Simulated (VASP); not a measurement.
A run of VASP 6.6.1 is set up as follows.

INCAR

```
SYSTEM = LiOsN2
ALGO = Normal
EDIFF = 1E-7
ENCUT = 520
GGA = PE
ISIF = 2
ISMEAR = -1
LASPH = .TRUE.
LCHARG = .FALSE.
LREAL = .FALSE.
LWAVE = .FALSE.
NBANDS = 31
NELM = 100
PREC = Accurate
SIGMA = 0.05
```

Contents of KPOINTS:

```
k-points
0
G
  8 8 8
  0 0 0
```

Contents of POSCAR:

```
LiOsN2
1.0
   -2.3305296298      2.3305296298      4.6322786428
    2.3305296298     -2.3305296298      4.6322786428
    2.3305296298      2.3305296298     -4.6322786428
Os N Li
2 4 2
Direct
    0.0060140000      0.0058160000      0.0071180000
    0.7492540000      0.2507250000      0.5002110000
    0.6694230000      0.6159050000      0.5370730000
    0.0775180000      0.1212900000      0.4519360000
    0.8816470000      0.3311620000      0.9554980000
    0.3847190000      0.9246990000      0.0564440000
    0.4849010000      0.4989230000     -0.0123250000
    0.2432540000      0.7537180000      0.4992750000
```

Potentials or basis: VASP PAW PBE potentials, release 64 (Os, N, Li_sv).

Command:

```bash
$ cat potpaw_PBE.64/Os/POTCAR potpaw_PBE.64/N/POTCAR potpaw_PBE.64/Li_sv/POTCAR > POTCAR
$ mpirun -np 1 vasp_std > vasp.out
```

Estimate the band gap on the k mesh.

none (metal or under the smearing width).

Estimate the largest force.

1.096 eV/Å.

Forces in eV/Å, atoms in the order of the input:
```
Os  -0.535 -0.393 -0.539
Os   0.111  0.356  0.418
N    0.819  0.070  0.725
N   -0.089  0.138  0.136
N    0.269  0.182 -0.297
N   -0.508 -0.622 -0.516
Li  -0.012  0.171  0.035
Li  -0.056  0.097  0.038
```

 Spin-orbit coupling is left out, which matters for the levels of Os.

Time and hardware: the PBE single point behind this (8 atoms in its input) took 11 min of wall time on one MPI rank of Intel Xeon 6975P-C (Granite Rapids). The host was shared with other jobs, which can slow a run.
